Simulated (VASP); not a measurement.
# HgPd in VASP: further runs

Runs on HgPd. Level: PBEsol. Tasks: single point, relaxation of the atoms.

All numbers are computed with VASP 6.6.1; they aren't measurements. Logs are shortened: lines on timing, memory, paths and dates and some standing lists are left out, and cuts for length are marked.

**1. The cell of the first run**

The typed cell holds 2 atoms: a = 3.026 Å, b = 3.026 Å, c = 3.702 Å, α = 90.00°, β = 90.00°, γ = 90.00°.

**2. Single point, PBEsol**

INCAR

```
PREC     = Accurate       # precision mode
ENCUT    = 520            # plane-wave cutoff, eV
EDIFF    = 1E-6           # SCF threshold, eV
ISMEAR   = -1             # smearing method
SIGMA    = 0.1            # smearing width, eV
LREAL    = False          # projectors in reciprocal space
LASPH    = True           # aspherical terms in the spheres
NELM     = 60             # most SCF steps
ALGO     = Normal         # electronic algorithm
ISIF     = 2              # what is computed and relaxed
LWAVE    = False          # write WAVECAR
LCHARG   = True           # write CHGCAR
GGA      = PS             # functional
LELF     = True           # ELF
LVHAR    = True         
NBANDS   = 18             # bands
```

KPOINTS

```
regular mesh
0
Gamma
  6 6 5
```

POSCAR

```
HgPd
1.0
    3.0260000000      0.0000000000      0.0000000000
    0.0000000000      3.0260000000      0.0000000000
    0.0000000000      0.0000000000      3.7020000000
Hg Pd
1 1
Direct
    0.0000000000      0.0000000000      0.0135610260
    0.5000000000      0.5000000000      0.5134489740
```

Potentials or basis: VASP PAW PBE potentials, release 64 (Hg, Pd).

Started as:

```sh
> cat potpaw_PBE.64/Hg/POTCAR potpaw_PBE.64/Pd/POTCAR > POTCAR
> mpirun -np 1 vasp_std > vasp.out
```

OUTCAR:

```text
PREC = Accurate
   ENCUT = 520
   EDIFF = 1E-6
   ISMEAR = -1
   LREAL = False
   LASPH = True
   NELM = 60
   ISIF = 2
   GGA = PS

 ion  position               nearest neighbor table
   1  0.000  0.000  0.014-   2 2.83   2 2.83   2 2.83   2 2.83   2 2.83   2 2.83   2 2.83   2 2.83

   2  0.500  0.500  0.513-   1 2.83   1 2.83   1 2.83   1 2.83   1 2.83   1 2.83   1 2.83   1 2.83

  LATTYP: Found a simple tetragonal cell.
 ALAT       =     3.0260000000
 C/A-ratio  =     1.2233972241

  Lattice vectors:

 A1 = (   3.0260000000,   0.0000000000,   0.0000000000)
 A2 = (   0.0000000000,   3.0260000000,   0.0000000000)
 A3 = (   0.0000000000,   0.0000000000,   3.7020000000)

Analysis of symmetry for initial positions (statically):
=====================================================================
 Subroutine PRICEL returns:
 Original cell was already a primitive cell.

 Routine SETGRP: Setting up the symmetry group for a
 simple tetragonal supercell.

 Subroutine GETGRP returns: Found  8 space group operations
 (whereof  8 operations were pure point group operations)
 out of a pool of 16 trial point group operations.

The static configuration has the point symmetry C_4v.

Analysis of symmetry for dynamics (positions and initial velocities):
=====================================================================
 Subroutine PRICEL returns:
 Original cell was already a primitive cell.

 Routine SETGRP: Setting up the symmetry group for a
 simple tetragonal supercell.

 Subroutine GETGRP returns: Found  8 space group operations
 (whereof  8 operations were pure point group operations)
 out of a pool of 16 trial point group operations.

The dynamic configuration has the point symmetry C_4v.

 Subroutine INISYM returns: Found  8 space group operations
 (whereof  8 operations are pure point group operations),
 and found     1 'primitive' translations

----------------------------------------------------------------------------------------

                                     Primitive cell

  volume of cell :      33.8980

  direct lattice vectors                    reciprocal lattice vectors
     3.026000000  0.000000000  0.000000000     0.330469266  0.000000000  0.000000000
     0.000000000  3.026000000  0.000000000     0.000000000  0.330469266  0.000000000
     0.000000000  0.000000000  3.702000000     0.000000000  0.000000000  0.270124257

  length of vectors
     3.026000000  3.026000000  3.702000000     0.330469266  0.330469266  0.270124257

  position of ions in fractional coordinates (direct lattice)
     0.000000000  0.000000000  0.013561026
     0.500000000  0.500000000  0.513448974

  ion indices of the primitive-cell ions
   primitive index   ion index
                 1           1
                 2           2

----------------------------------------------------------------------------------------

 KPOINTS: regular mesh

Automatic generation of k-mesh.
 Grid dimensions read from file:
 generate k-points for:    6    6    5

 Generating k-lattice:

  Cartesian coordinates                     Fractional coordinates (reciprocal lattice)
     0.055078211  0.000000000  0.000000000     0.166666667  0.000000000  0.000000000
     0.000000000  0.055078211  0.000000000     0.000000000  0.166666667  0.000000000
     0.000000000  0.000000000  0.054024851     0.000000000  0.000000000  0.200000000

  Length of vectors
     0.055078211  0.055078211  0.054024851

  Shift w.r.t. Gamma in fractional coordinates (k-lattice)
     0.000000000  0.000000000  0.000000000

 Subroutine IBZKPT returns following result:
 ===========================================

 Found     30 irreducible k-points:

 Following reciprocal coordinates:
            Coordinates               Weight
  0.000000  0.000000  0.000000      1.000000
  0.166667  0.000000  0.000000      4.000000
  0.333333  0.000000  0.000000      4.000000
  0.500000  0.000000  0.000000      2.000000
  0.166667  0.166667  0.000000      4.000000
  0.333333  0.166667  0.000000      8.000000
[... 16 lines left out ...]
  0.333333  0.000000  0.400000      8.000000
  0.500000  0.000000  0.400000      4.000000
 [... further k-points ...]
   k-points           NKPTS =     30   k-points in BZ     NKDIM =     30   number of bands    NBANDS=     18
   number of dos      NEDOS =    301   number of ions     NIONS =      2
   total plane-waves  NPLWV =  16128
   dimension x,y,z NGX =    24 NGY =   24 NGZ =   28
   dimension x,y,z NGXF=    48 NGYF=   48 NGZF=   56
   ions per type =               1   1
   NGX,Y,Z   is equivalent  to a cutoff of  13.19, 13.19, 12.57 a.u.
   NGXF,Y,Z  is equivalent  to a cutoff of  26.37, 26.37, 25.15 a.u.
 SYSTEM =  unknown system
   PREC   = accura    normal or accurate (medium, high low for compatibility)
   ISTART =      0    job   : 0-new  1-cont  2-samecut
   ICHARG =      2    charge: 1-file 2-atom 10-const
   ISPIN  =      1    spin polarized calculation?
   LNONCOLLINEAR =      F non collinear calculations
   LSORBIT =      F    spin-orbit coupling
   LASPH  =      T    aspherical Exc in radial PAW
   ENCUT  =  520.0 eV  38.22 Ry    6.18 a.u.   5.63  5.63  6.88*2*pi/ulx,y,z
   NELM   =     60;   NELMIN=  2; NELMDL= -5     # of ELM steps
   EDIFF  = 0.1E-05   stopping-criterion for ELM
   LREAL  =      F    real-space projection
   EDIFFG = 0.1E-04   stopping-criterion for IOM
   NSW    =      0    number of steps for IOM
   IBRION =     -1    ionic relax: 0-MD 1-quasi-New 2-CG
   NFREE  =      0    steps in history (QN), initial steepest desc. (CG)
   ISIF   =      2    stress and relaxation
   ISYM   =      2    0-nonsym 1-usesym 2-fastsym
   POTIM  = 0.5000    time-step for ionic-motion
   TEBEG  =    0.0;   TEEND  =   0.0 temperature during run
   PSTRESS=    0.0 pullay stress
   NELECT =      22.0000    total number of electrons
   NUPDOWN=      -1.0000    fix difference up-down
   EMIN   =  10.00;   EMAX   =-10.00  energy-range for DOS
   EFERMI =   0.00;   METHOD = LEGACY
   ISMEAR =    -1;   SIGMA  =   0.10  broadening in eV -4-tet -1-fermi 0-gaus
   EFERMI_NEDOS =   21; number of points for ismear=-14 and -15
   IALGO  =     38    algorithm
   IMIX   =      4    mixing-type and parameters
     AMIX     =   0.40;   BMIX     =  1.00
     AMIX_MAG =   1.60;   BMIX_MAG =  1.00
  volume/ion in A,a.u.               =      16.95       114.38
  Fermi-wavevector in a.u.,A,eV,Ry     =   1.417395  2.678489 27.334231  2.009009
  Thomas-Fermi vector in A             =   2.538630
   LORBIT       =      0    0 simple, 1 ext, 2 COOP (PROOUT), +10 PAW based schemes
   GGA     = PS    functional components
   LHFCALC =     F    Hartree Fock is set to
   AEXX    =    0.0000 exact exchange contribution
   IVDW    =     0    specifies the selected vdW correction
   LEPSILON=     F    determine dielectric tensor
   LRPA    =     F    only Hartree local field effects (RPA)
 non-spin polarized calculation
  energy-cutoff  :      520.00
  volume of cell :       33.90
 maximum number of plane-waves:       926
 NGX is ok and might be reduce to    24
   NGX = 11   NGY = 11   NGZ = 13

 number of electron      22.0000000 magnetization

 Free energy of the ion-electron system (eV)
  ---------------------------------------------------
  ext. energy  EPLUGINS =         0.00000000
  ---------------------------------------------------
  free energy    TOTEN  =        -6.98568645 eV

  energy without entropy =       -6.96397309  energy(sigma->0) =       -6.97482977

 E-fermi :   6.8508     XC(G=0): -12.7333

 val. band max:        6.6687714740   @ k =   0.5000   0.5000   0.0000
 cond. band min:       6.8556348966   @ k =   0.5000   0.0000   0.2000
 fundamental gap:      0.1868634225
 Fermi energy:         6.8507756847

 k-point     1 :       0.0000    0.0000    0.0000
  band No.  band energies     occupation
      1      -3.0102      2.00000
      2      -1.7937      2.00000
      3      -1.5009      2.00000
      4      -0.1979      2.00000
      5      -0.1979      2.00000
      6       0.2987      2.00000
[... 10 lines left out ...]
     17      22.4166      0.00000
     18      23.1373      0.00000

 k-point     2 :       0.1667    0.0000    0.0000
  band No.  band energies     occupation
      1      -2.4773      2.00000
      2      -1.5328      2.00000
      3      -1.2883      2.00000
      4      -0.3653      2.00000
      5      -0.1173      2.00000
      6       0.1435      2.00000
[... 10 lines left out ...]
     17      22.7394      0.00000
     18      23.1777      0.00000

 k-point     3 :       0.3333    0.0000    0.0000
  band No.  band energies     occupation
      1      -1.6691      2.00000
      2      -0.9343      2.00000
      3      -0.6856      2.00000
      4      -0.1529      2.00000
      5      -0.1212      2.00000
      6       0.0548      2.00000
[... 10 lines left out ...]
     17      21.0023      0.00000
     18      22.1056      0.00000

 k-point     4 :       0.5000    0.0000    0.0000
  band No.  band energies     occupation
      1      -1.4423      2.00000
      2      -0.8389      2.00000
      3      -0.6647      2.00000
      4      -0.2948      2.00000
      5       0.1470      2.00000
      6       1.7904      2.00000
[... 10 lines left out ...]
     17      21.7573      0.00000
     18      22.3261      0.00000

 k-point     5 :       0.1667    0.1667    0.0000
  band No.  band energies     occupation
      1      -1.9302      2.00000
      2      -1.2809      2.00000
      3      -1.1696      2.00000
      4      -0.4725      2.00000
      5      -0.2079      2.00000
      6      -0.0079      2.00000
[... 10 lines left out ...]
     17      23.3623      0.00000
     18      23.4845      0.00000

 k-point     6 :       0.3333    0.1667    0.0000
  band No.  band energies     occupation
      1      -1.1877      2.00000
      2      -0.9321      2.00000
      3      -0.7859      2.00000
      4      -0.6766      2.00000
      5      -0.2858      2.00000
      6       0.5012      2.00000
[... 10 lines left out ...]
     17      21.0482      0.00000
     18      21.1402      0.00000

 k-point     7 :       0.5000    0.1667    0.0000
  band No.  band energies     occupation
      1      -0.9488      2.00000
      2      -0.8994      2.00000
      3      -0.8873      2.00000
      4      -0.7363      2.00000
      5      -0.3173      2.00000
      6       2.6585      2.00000
[... 10 lines left out ...]
     17      18.1091      0.00000
     18      19.0322      0.00000

 k-point     8 :       0.3333    0.3333    0.0000
  band No.  band energies     occupation
      1      -1.4187      2.00000
      2      -1.0046      2.00000
      3      -0.9272      2.00000
      4      -0.8145      2.00000
      5       0.0604      2.00000
      6       1.5949      2.00000
[... 10 lines left out ...]
     17      19.4473      0.00000
     18      20.2773      0.00000
[... 229 lines left out ...]
     17      18.8747      0.00000
     18      19.6304      0.00000

 k-point    20 :       0.5000    0.5000    0.2000
  band No.  band energies     occupation
      1      -1.7698      2.00000
      2      -1.1857      2.00000
      3      -1.1857      2.00000
      4      -0.6482      2.00000
      5       1.0540      2.00000
      6       2.9110      2.00000
[... 10 lines left out ...]
     17      16.6457      0.00000
     18      17.1170      0.00000

 k-point    21 :       0.0000    0.0000    0.4000
  band No.  band energies     occupation
      1      -1.9480      2.00000
      2      -1.5874      2.00000
      3      -0.0884      2.00000
      4      -0.0884      2.00000
      5       0.0243      2.00000
      6       0.3821      2.00000
[... 10 lines left out ...]
     17      22.2870      0.00000
     18      22.5082      0.00000

 k-point    22 :       0.1667    0.0000    0.4000
  band No.  band energies     occupation
      1      -1.7496      2.00000
      2      -1.1819      2.00000
      3      -0.6839      2.00000
      4      -0.1409      2.00000
      5       0.1308      2.00000
      6       0.4053      2.00000
[... 10 lines left out ...]
     17      22.4328      0.00000
     18      22.7911      0.00000

 k-point    23 :       0.3333    0.0000    0.4000
  band No.  band energies     occupation
      1      -1.7020      2.00000
      2      -1.3334      2.00000
      3      -0.3555      2.00000
      4      -0.1967      2.00000
      5      -0.0665      2.00000
      6       1.0841      2.00000
[... 10 lines left out ...]
     17      21.5082      0.00000
     18      23.5923      0.00000

 k-point    24 :       0.5000    0.0000    0.4000
  band No.  band energies     occupation
      1      -1.6894      2.00000
      2      -1.5910      2.00000
      3      -0.5406      2.00000
      4      -0.2594      2.00000
      5       0.1093      2.00000
      6       2.3022      2.00000
[... 10 lines left out ...]
     17      21.4651      0.00000
     18      23.4893      0.00000

 [... further k-points ...]
[... 5 lines left out ...]
  --------------------------------------------------------------------------------------
  -------------------------------------------------------------------------------------
  Total        0.1840297      0.1840297      0.1639826      0.0000000      0.0000000      0.0000000
  in kB        8.6980957      8.6980957      7.7505792      0.0000000      0.0000000      0.0000000
  external PRESSURE =       8.3822569 kB  Pullay stress =       0.0000000 kB

 VOLUME and BASIS-vectors are now :
 -----------------------------------------------------------------------------
  energy-cutoff  :      520.00
  volume of cell :       33.90
      direct lattice vectors                 reciprocal lattice vectors
     3.026000000  0.000000000  0.000000000     0.330469266  0.000000000  0.000000000
     0.000000000  3.026000000  0.000000000     0.000000000  0.330469266  0.000000000
     0.000000000  0.000000000  3.702000000     0.000000000  0.000000000  0.270124257

 POSITION                                       TOTAL-FORCE (eV/Angst)
 -----------------------------------------------------------------------------------
      0.00000      0.00000      0.05020        -0.000000      0.000000     -0.003050
      1.51300      1.51300      1.90079         0.000000      0.000000      0.003050
 -----------------------------------------------------------------------------------
    total drift:                                0.000000     -0.000000     -0.000054

  FREE ENERGIE OF THE ION-ELECTRON SYSTEM (eV)
  ---------------------------------------------------
  free  energy   TOTEN  =        -6.9856864515 eV

  energy  without entropy=       -6.9639730939  energy(sigma->0) =       -6.97482977
```

Run time: 11 s. Hardware: 1 thread of AMD EPYC 7R13 (Zen 3), shared host; peak memory 0.12 GiB.

Results:

```yaml
Free_energy: -6.9857 eV
Pressure: 0.8 GPa
Largest_force: 0.003 eV/Å
Band_gap_on_the_k_mesh: zero (bands 11 and 12 overlap by 3.27 eV)
```

Forces on the atoms (eV/Å):
```
Hg   0.000  0.000 -0.003
Pd   0.000  0.000  0.003
```

Caveat: the PAW data sets were made with another functional, which shifts forces and pressure a little; spin-orbit coupling is left out, which moves the levels of the heavy elements.

(Part 1 of 2 ends here.)

The gap in the log of VASP goes by the Fermi energy; the results here count the filled bands.